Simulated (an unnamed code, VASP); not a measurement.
# SnS in two plane-wave programs, part 2 of 2

Aim: how closely do two programs agree when they are given the same cell, functional and k mesh? Of the first pair: The cell is taken from a series of runs on this material, whose earlier steps may have relaxed, scaled, displaced or heated it; both programs get it as it stands.

VASP 6.6.1 and the unnamed code.

So far: The starting structure; the unnamed code: relaxation of cell and atoms, PBEsol with D3(BJ), pair 1; VASP: relaxation of cell and atoms, PBEsol with D3(BJ), pair 1.

### Step 4. Side by side

Known differences besides the potentials themselves: fixed occupations in the unnamed code, narrow Gaussian smearing in VASP; the cutoff is 420 eV in the unnamed code and 500 eV in VASP; the unnamed code makes its cores anew for this functional, VASP keeps those of its PBE data sets; the unnamed code adds a Pulay correction to the stress that steers its cell, VASP none. Total energies have different zeros and are not compared.

The two programs side by side:

```csv
quantity,unnamed code,VASP,difference
volume (Å³),177.26,177.27,-0.01 %
"edge a after relaxation, in the typed setting (Å)",10.905,10.906,-0.01 %
"edge b after relaxation, in the typed setting (Å)",3.953,3.954,-0.01 %
"edge c after relaxation, in the typed setting (Å)",4.112,4.111,+0.01 %
```

### Step 5. VASP: relaxation of cell and atoms, PBEsol with D3(BJ), pair 2

The relaxed volume is the usual yardstick between codes: in a stiff, nearly cubic crystal its relative difference is about their pressure difference at one cell divided by the bulk modulus.

Contents of INCAR:

```
SYSTEM = SnS
PREC = Accurate
ENCUT = 500
EDIFF = 1E-07
NELM = 120
ISMEAR = 0
SIGMA = 0.02
LREAL = .FALSE.
ALGO = Normal
GGA = PS
IVDW = 12
NBANDS = 49
LORBIT = 11
LWAVE = .FALSE.
LCHARG = .FALSE.
ISIF = 3
IBRION = 2
NSW = 80
EDIFFG = -0.005
LASPH = .TRUE.
GGA_COMPAT = .FALSE.
NELMIN = 4
EFERMI = MIDGAP
KPAR = 2
```

Contents of POSCAR:

```
SnS
1.0
   10.9397410000      0.0000000000      0.0000000000
    0.0000000000      3.9571570000      0.0000000000
    0.0000000000      0.0000000000      4.1075620000
S Sn
4 4
Direct
    0.8543839154      0.2500000000      0.4781171897
    0.6456161302      0.7500000000      0.9781171897
    0.3543839154      0.2500000000      0.0218825668
    0.1456161302      0.7500000000      0.5218825668
    0.1173055880      0.2500000000      0.0912851710
    0.3826944578      0.7500000000      0.5912851710
    0.6173055880      0.2500000000      0.4087145855
    0.8826944578      0.7500000000      0.9087145854
```

Contents of KPOINTS:

```
Automatic mesh
0
Gamma
4 8 8
0 0 0
```

The projector-augmented-wave data sets are S and Sn_d (PBE family, release 64).

On the command line:

```
> mpirun -np 2 vasp_std
```

Numbers of over 12 decimals in the logs are rounded to 6 here.

What it wrote:

```text
[banner, memory and clock lines left out]
running    2 mpi-ranks, on    1 nodes
[...]
[... a notice as in an earlier step ...]

 LDA part: xc-table for (Slater+PW92), standard interpolation
 POSCAR, INCAR and KPOINTS ok, starting setup
[...]
entering main loop
       N       E                     dE             d eps       ncg     rms          rms(c)
DAV:   1     0.894543955038E+03    0.89454E+03   -0.36262E+04  7944   0.221E+03
DAV:   2     0.122179684961E+03   -0.77236E+03   -0.74734E+03  7358   0.633E+02
DAV:   3    -0.281071394589E+02   -0.15029E+03   -0.14337E+03  8741   0.214E+02
DAV:   4    -0.389116781252E+02   -0.10805E+02   -0.10614E+02  8835   0.577E+01
[...]
DAV:  12    -0.383199802661E+02    0.14298E-05   -0.28476E-05  9770   0.289E-02    0.867E-03
DAV:  13    -0.383199809933E+02   -0.72721E-06   -0.23785E-06  8830   0.891E-03    0.468E-03
DAV:  14    -0.383199809348E+02    0.58521E-07   -0.32122E-07  6882   0.441E-03
   1 F= -.40990691E+02 E0= -.40990691E+02  d E =-.409907E+02
[... from here on, the cycles between the ionic steps are left out ...]
   2 F= -.40991203E+02 E0= -.40991203E+02  d E =-.511175E-03
   3 F= -.40991438E+02 E0= -.40991438E+02  d E =-.746828E-03
   4 F= -.40991741E+02 E0= -.40991741E+02  d E =-.302656E-03
   5 F= -.40991814E+02 E0= -.40991814E+02  d E =-.375450E-03
   6 F= -.40991866E+02 E0= -.40991866E+02  d E =-.528172E-04
   7 F= -.40991899E+02 E0= -.40991899E+02  d E =-.854668E-04
   8 F= -.40991946E+02 E0= -.40991946E+02  d E =-.470819E-04
   9 F= -.40991978E+02 E0= -.40991978E+02  d E =-.785032E-04
[...]
reached required accuracy - stopping structural energy minimisation
```

OUTCAR, selected parts (step 5):

```text
 Edisp (eV)   -2.68255

 Edisp (eV)   -2.68131

  Total      -0.00331    -0.03439    -0.00785     0.00000     0.00000     0.00000
  in kB      -0.02991    -0.31101    -0.07098     0.00000     0.00000     0.00000
  external pressure =       -0.14 kB  Pullay stress =        0.00 kB

 POSITION                                       TOTAL-FORCE (eV/Angst)
 -----------------------------------------------------------------------------------
      9.32479      0.98877      1.95894        -0.000499     -0.000000     -0.001109
      7.02835      2.96632      4.01301         0.000499     -0.000000     -0.001109
      3.87374      0.98877      0.09512        -0.000499      0.000000      0.001109
      1.57730      2.96632      2.14918         0.000499      0.000000      0.001109
      1.27769      0.98877      0.37341         0.003526      0.000000      0.002288
      4.17336      2.96632      2.42748        -0.003526      0.000000      0.002288
      6.72874      0.98877      1.68065         0.003526     -0.000000     -0.002288
      9.62440      2.96632      3.73472        -0.003526     -0.000000     -0.002288
 -----------------------------------------------------------------------------------
    total drift:                               -0.000142     -0.000002      0.000917

  FREE ENERGIE OF THE ION-ELECTRON SYSTEM (eV)
  ---------------------------------------------------
  free  energy   TOTEN  =       -40.9919776020 eV

  energy  without entropy=      -40.9919776020  energy(sigma->0) =      -40.99197760

[... 2 parts as in an earlier step ...]

[... 2 further parts left out ...]
[key lines of the parts left out:]
E-fermi :   7.5358
```

### Step 6. The unnamed code: relaxation of cell and atoms, PBEsol with D3(BJ), pair 2

The same cell, functional, mesh and smearing now go to the unnamed code, which takes its cutoff from its data sets.

The cell is taken from a series of runs on this material, whose earlier steps may have relaxed, scaled, displaced or heated it; both programs get it as it stands.

Contents of input.yaml:

```yaml
crystal:
  lattice:
    - [10.9397411101, 0.0, 0.0]
    - [0.0, 3.957157058, 0.0]
    - [0.0, 0.0, 4.1075616246]
  atoms:
    - { symbol: S, position: [0.854383885, 0.25, 0.4781173212] }
    - { symbol: S, position: [0.645616115, 0.75, 0.9781173212] }
    - { symbol: S, position: [0.354383885, 0.25, 0.0218826788] }
    - { symbol: S, position: [0.145616115, 0.75, 0.5218826788] }
    - { symbol: Sn, position: [0.1173055674, 0.25, 0.0912852432] }
    - { symbol: Sn, position: [0.3826944326, 0.75, 0.5912852432] }
    - { symbol: Sn, position: [0.6173055674, 0.25, 0.4087147568] }
    - { symbol: Sn, position: [0.8826944326, 0.75, 0.9087147568] }
kpoints:
  mp_grid: { grid: [4, 8, 8] }
hamiltonian:
  xc: pbesol
  dispersion: d3bj
  pseudopotentials: { kind: paw, paw: { folder: soft_1 }, xc_functional: pbe }
scf:
  occupations: { method: gaussian, width: 0.02 }
output:
  forces: true
  stress: true
  eigenvalues: true
  write_density: true
  write_potential: true
  elf: true
  volumetric_format: npy
relax:
  adjacent_minimum: "off"
  f_tol: 0.005
  max_steps: 80
  cell: { stress_tol: 0.05 }
```

On the command line:

```
> dft run input.yaml --threads 4 --pin off --max-ram 16384MiB --backend cpu --events-out ev --progress --plain --runs-dir out
```

What it wrote:

```text
[...]
Crystal: 8 atoms, lattice volume = 177.817 Å³
Basis set: ecut = 420 eV, 3489 PW (Γ), exchange–correlation on 150×54×60 points (8 copies of the dense FFT grid, shifted against one another)
Bands: 48, of which v1, the nominal top of the filled ones, is band 40 counted from 1 (39 counted from 0)
Symmetry: 8 space group operations
[...]
k-points: 75 of 256
[...]
- [0, 0, 4.110194]
  atoms:
    - { symbol: S, position: [0.855248, 0.25, 0.475967] }
    - { symbol: S, position: [0.644752, 0.75, 0.975967] }
    - { symbol: S, position: [0.355248, 0.25, 0.024033] }
    - { symbol: S, position: [0.144752, 0.75, 0.524033] }
    - { symbol: Sn, position: [0.117243, 0.25, 0.092708] }
    - { symbol: Sn, position: [0.382757, 0.75, 0.592708] }
    - { symbol: Sn, position: [0.617243, 0.25, 0.407292] }
    - { symbol: Sn, position: [0.882757, 0.75, 0.907292] }
[key lines of the parts left out:]
SCF converged after 5 iterations
Free energy (F): -27345.473191 eV
Fermi energy:    9.826448 eV
P = ⅓ Tr σ = 0.0157 GPa (0.157 kbar)
```

The job ended after 19 s (4 threads of AMD EPYC 9R45 (Zen 5), shared host; peak memory 0.89 GiB).

### Step 7. Differences

Compared:

| quantity | unnamed code | VASP | difference |
| --- | --- | --- | --- |
| volume (Å³) | 177.21 | 177.14 | +0.04 % |
| edge a after relaxation, in the typed setting (Å) | 10.905 | 10.902 | +0.03 % |
| edge b after relaxation, in the typed setting (Å) | 3.954 | 3.955 | -0.04 % |
| edge c after relaxation, in the typed setting (Å) | 4.110 | 4.108 | +0.05 % |

### Step 8. The unnamed code: relaxation, PBEsol with D3(BJ)

This run makes the geometry at which the two programs are then compared.

The structure compared here is the end of the unnamed-code relaxation.

input.yaml, the sections that differ from step 6:

```yaml
crystal:
  lattice:
    - [10.9766829376, 0.0, 0.0]
    - [0.0, 3.979442532, 0.0]
    - [0.0, 0.0, 4.1391752932]
  atoms:
    - { symbol: S, position: [0.8552813395, 0.25, 0.4758200643] }
    - { symbol: S, position: [0.6447186605, 0.75, 0.9758200643] }
    - { symbol: S, position: [0.3552813395, 0.25, 0.0241799357] }
    - { symbol: S, position: [0.1447186605, 0.75, 0.5241799357] }
    - { symbol: Sn, position: [0.1171935832, 0.25, 0.0931476315] }
    - { symbol: Sn, position: [0.3828064168, 0.75, 0.5931476315] }
    - { symbol: Sn, position: [0.6171935832, 0.25, 0.4068523685] }
    - { symbol: Sn, position: [0.8828064168, 0.75, 0.9068523685] }
output:
  forces: true
  stress: true
  eigenvalues: true
relax:
  adjacent_minimum: "off"
  f_tol: 0.001
  max_steps: 60
  cell: { stress_tol: 0.01, fix: [volume] }
# kpoints, hamiltonian, scf: as in step 6
```

What it wrote:

```text
[...]
Crystal: 8 atoms, lattice volume = 180.804 Å³
Basis set: ecut = 420 eV, 3529 PW (Γ), exchange–correlation on 150×54×60 points (8 copies of the dense FFT grid, shifted against one another)
Bands: 48, of which v1, the nominal top of the filled ones, is band 40 counted from 1 (39 counted from 0)
Symmetry: 8 space group operations
[...]
k-points: 75 of 256
[...]
- [0, 0, 4.158322]
  atoms:
    - { symbol: S, position: [0.854623, 0.25, 0.475330] }
    - { symbol: S, position: [0.645377, 0.75, 0.975330] }
    - { symbol: S, position: [0.354623, 0.25, 0.024670] }
    - { symbol: S, position: [0.145377, 0.75, 0.524670] }
    - { symbol: Sn, position: [0.117506, 0.25, 0.100228] }
    - { symbol: Sn, position: [0.382494, 0.75, 0.600228] }
    - { symbol: Sn, position: [0.617506, 0.25, 0.399772] }
    - { symbol: Sn, position: [0.882494, 0.75, 0.899772] }
[key lines of the parts left out:]
SCF converged after 6 iterations
Free energy (F): -27345.462976 eV
Fermi energy:    9.535610 eV
P = ⅓ Tr σ = -0.9024 GPa (-9.024 kbar)
```

Wall time 21 s (4 threads of AMD EPYC 9R45 (Zen 5), shared host); peak memory 0.86 GiB.

### Step 9. VASP: single point, PBEsol with D3(BJ)

The same cell, functional, mesh and smearing now go to VASP, with its own data sets.

Contents of INCAR:

```
SYSTEM = SnS
PREC = Accurate
ENCUT = 500
EDIFF = 1E-06
NELM = 120
ISMEAR = 0
SIGMA = 0.02
LREAL = .FALSE.
ALGO = Normal
GGA = PS
IVDW = 12
NBANDS = 49
LORBIT = 11
LWAVE = .FALSE.
LCHARG = .FALSE.
ISIF = 2
LASPH = .TRUE.
GGA_COMPAT = .FALSE.
EFERMI = MIDGAP
KPAR = 2
```

Contents of POSCAR:

```
SnS
1.0
   10.9687050130      0.0000000000      0.0000000000
    0.0000000000      3.9640008072      0.0000000000
    0.0000000000      0.0000000000      4.1583217037
S Sn
4 4
Direct
    0.8546227331      0.2500000000      0.4753297701
    0.6453772669      0.7500000000      0.9753297701
    0.3546227331      0.2500000000      0.0246702299
    0.1453772669      0.7500000000      0.5246702299
    0.1175063243      0.2500000000      0.1002275061
    0.3824936757      0.7500000000      0.6002275061
    0.6175063243      0.2500000000      0.3997724939
    0.8824936757      0.7500000000      0.8997724939
```

KPOINTS is that of step 5.

On the command line:

```
> mpirun -np 2 vasp_std
```

What it wrote:

```text
[... set-up lines as in an earlier step ...]
 entering main loop
       N       E                     dE             d eps       ncg     rms          rms(c)
DAV:   1     0.897430457684E+03    0.89743E+03   -0.36232E+04  7847   0.220E+03
DAV:   2     0.122638576224E+03   -0.77479E+03   -0.75143E+03  7374   0.627E+02
DAV:   3    -0.275196427143E+02   -0.15016E+03   -0.14270E+03  8574   0.213E+02
DAV:   4    -0.389350780181E+02   -0.11415E+02   -0.11171E+02  8845   0.582E+01
[...]
DAV:  11    -0.383566464270E+02   -0.26458E-04   -0.21060E-04 10086   0.780E-02    0.302E-02
DAV:  12    -0.383566428713E+02    0.35556E-05   -0.35158E-05  9731   0.323E-02    0.857E-03
DAV:  13    -0.383566436716E+02   -0.80028E-06   -0.27866E-06  6662   0.956E-03
   1 F= -.40982196E+02 E0= -.40982196E+02  d E =-.202404E-87
```

Hardware: 2 MPI ranks of Intel Xeon Platinum 8488C (Sapphire Rapids), shared host.

From OUTCAR (step 9):

```text
 Edisp (eV)   -2.62555

  Total      -1.05163    -1.03531    -1.01404     0.00000    -0.00000     0.00000
  in kB      -9.31896    -9.17428    -8.98587     0.00000    -0.00000     0.00000
  external pressure =       -9.16 kB  Pullay stress =        0.00 kB

 POSITION                                       TOTAL-FORCE (eV/Angst)
 -----------------------------------------------------------------------------------
      9.37410      0.99100      1.97657         0.001735     -0.000000     -0.004794
      7.07895      2.97300      4.05573        -0.001735     -0.000000     -0.004794
      3.88975      0.99100      0.10259         0.001735     -0.000000      0.004794
      1.59460      2.97300      2.18175        -0.001735     -0.000000      0.004794
      1.28889      0.99100      0.41678        -0.007291      0.000000     -0.006654
      4.19546      2.97300      2.49594         0.007291      0.000000     -0.006654
      6.77324      0.99100      1.66238        -0.007291     -0.000000      0.006654
      9.67981      2.97300      3.74154         0.007291     -0.000000      0.006654
 -----------------------------------------------------------------------------------
    total drift:                                0.000000      0.000000     -0.000000

  FREE ENERGIE OF THE ION-ELECTRON SYSTEM (eV)
  ---------------------------------------------------
  free  energy   TOTEN  =       -40.9821958930 eV

  energy  without entropy=      -40.9821958930  energy(sigma->0) =      -40.98219589

[... 1 part as in an earlier step ...]

[... 2 further parts left out ...]
[key lines of the parts left out:]
E-fermi :   7.2888
```

The run ends at a pressure of -0.92 GPa, with forces up to 0.0099 eV/Å.

### Step 10. Side by side

What differs besides the data sets and the points named for the pairs above, as far as they apply: the unnamed code's pressure holds a Pulay correction, VASP's none. Total energies have different zeros and are not compared.

The two programs side by side:

| quantity | unnamed code | VASP | difference |
| --- | --- | --- | --- |
| pressure (GPa) | -0.90 | -0.92 | +0.01 |
| gap on the k mesh (eV) | 0.562 | 0.556 | +0.007 |

The largest component of a force difference here is 7 meV/Å. A gap on the mesh is an upper bound, since the band edges may lie between its points.

### Step 11. Summary of results

```json
{
  "difference in edge c after relaxation, in the typed setting (relaxation of cell and atoms, PBEsol with D3(BJ), pair 1)": "0.012 %",
  "difference in edge c after relaxation, in the typed setting (relaxation of cell and atoms, PBEsol with D3(BJ), pair 2)": "0.051 %",
  "difference in gap on the k mesh (single point, PBEsol with D3(BJ))": "0.0068 eV"
}
```

What this shows: The difference in gap on the k mesh is 0.0068 eV (single point, PBEsol with D3(BJ)), within the 0.08 eV picked in this series as the mark of a large difference. 2 further pairs of this series are not shown here. How closely two codes agree says nothing of how well the functional describes the real material.

[Lines on the potential files, build, host, timing and source positions are cut from VASP's logs without a mark.]

[Logs are printed without paths, hosts, clocks, repeated set-up lines and the standing remarks that a program may print on its own settings, such as how far it seeks lower states.]

[Hosts, paths, dates, database ids (printed as entryN), source tags and the programs' standing remarks are cut or masked in the printed files.]

[VASP runs that did not converge can be left out without a line of their own.]
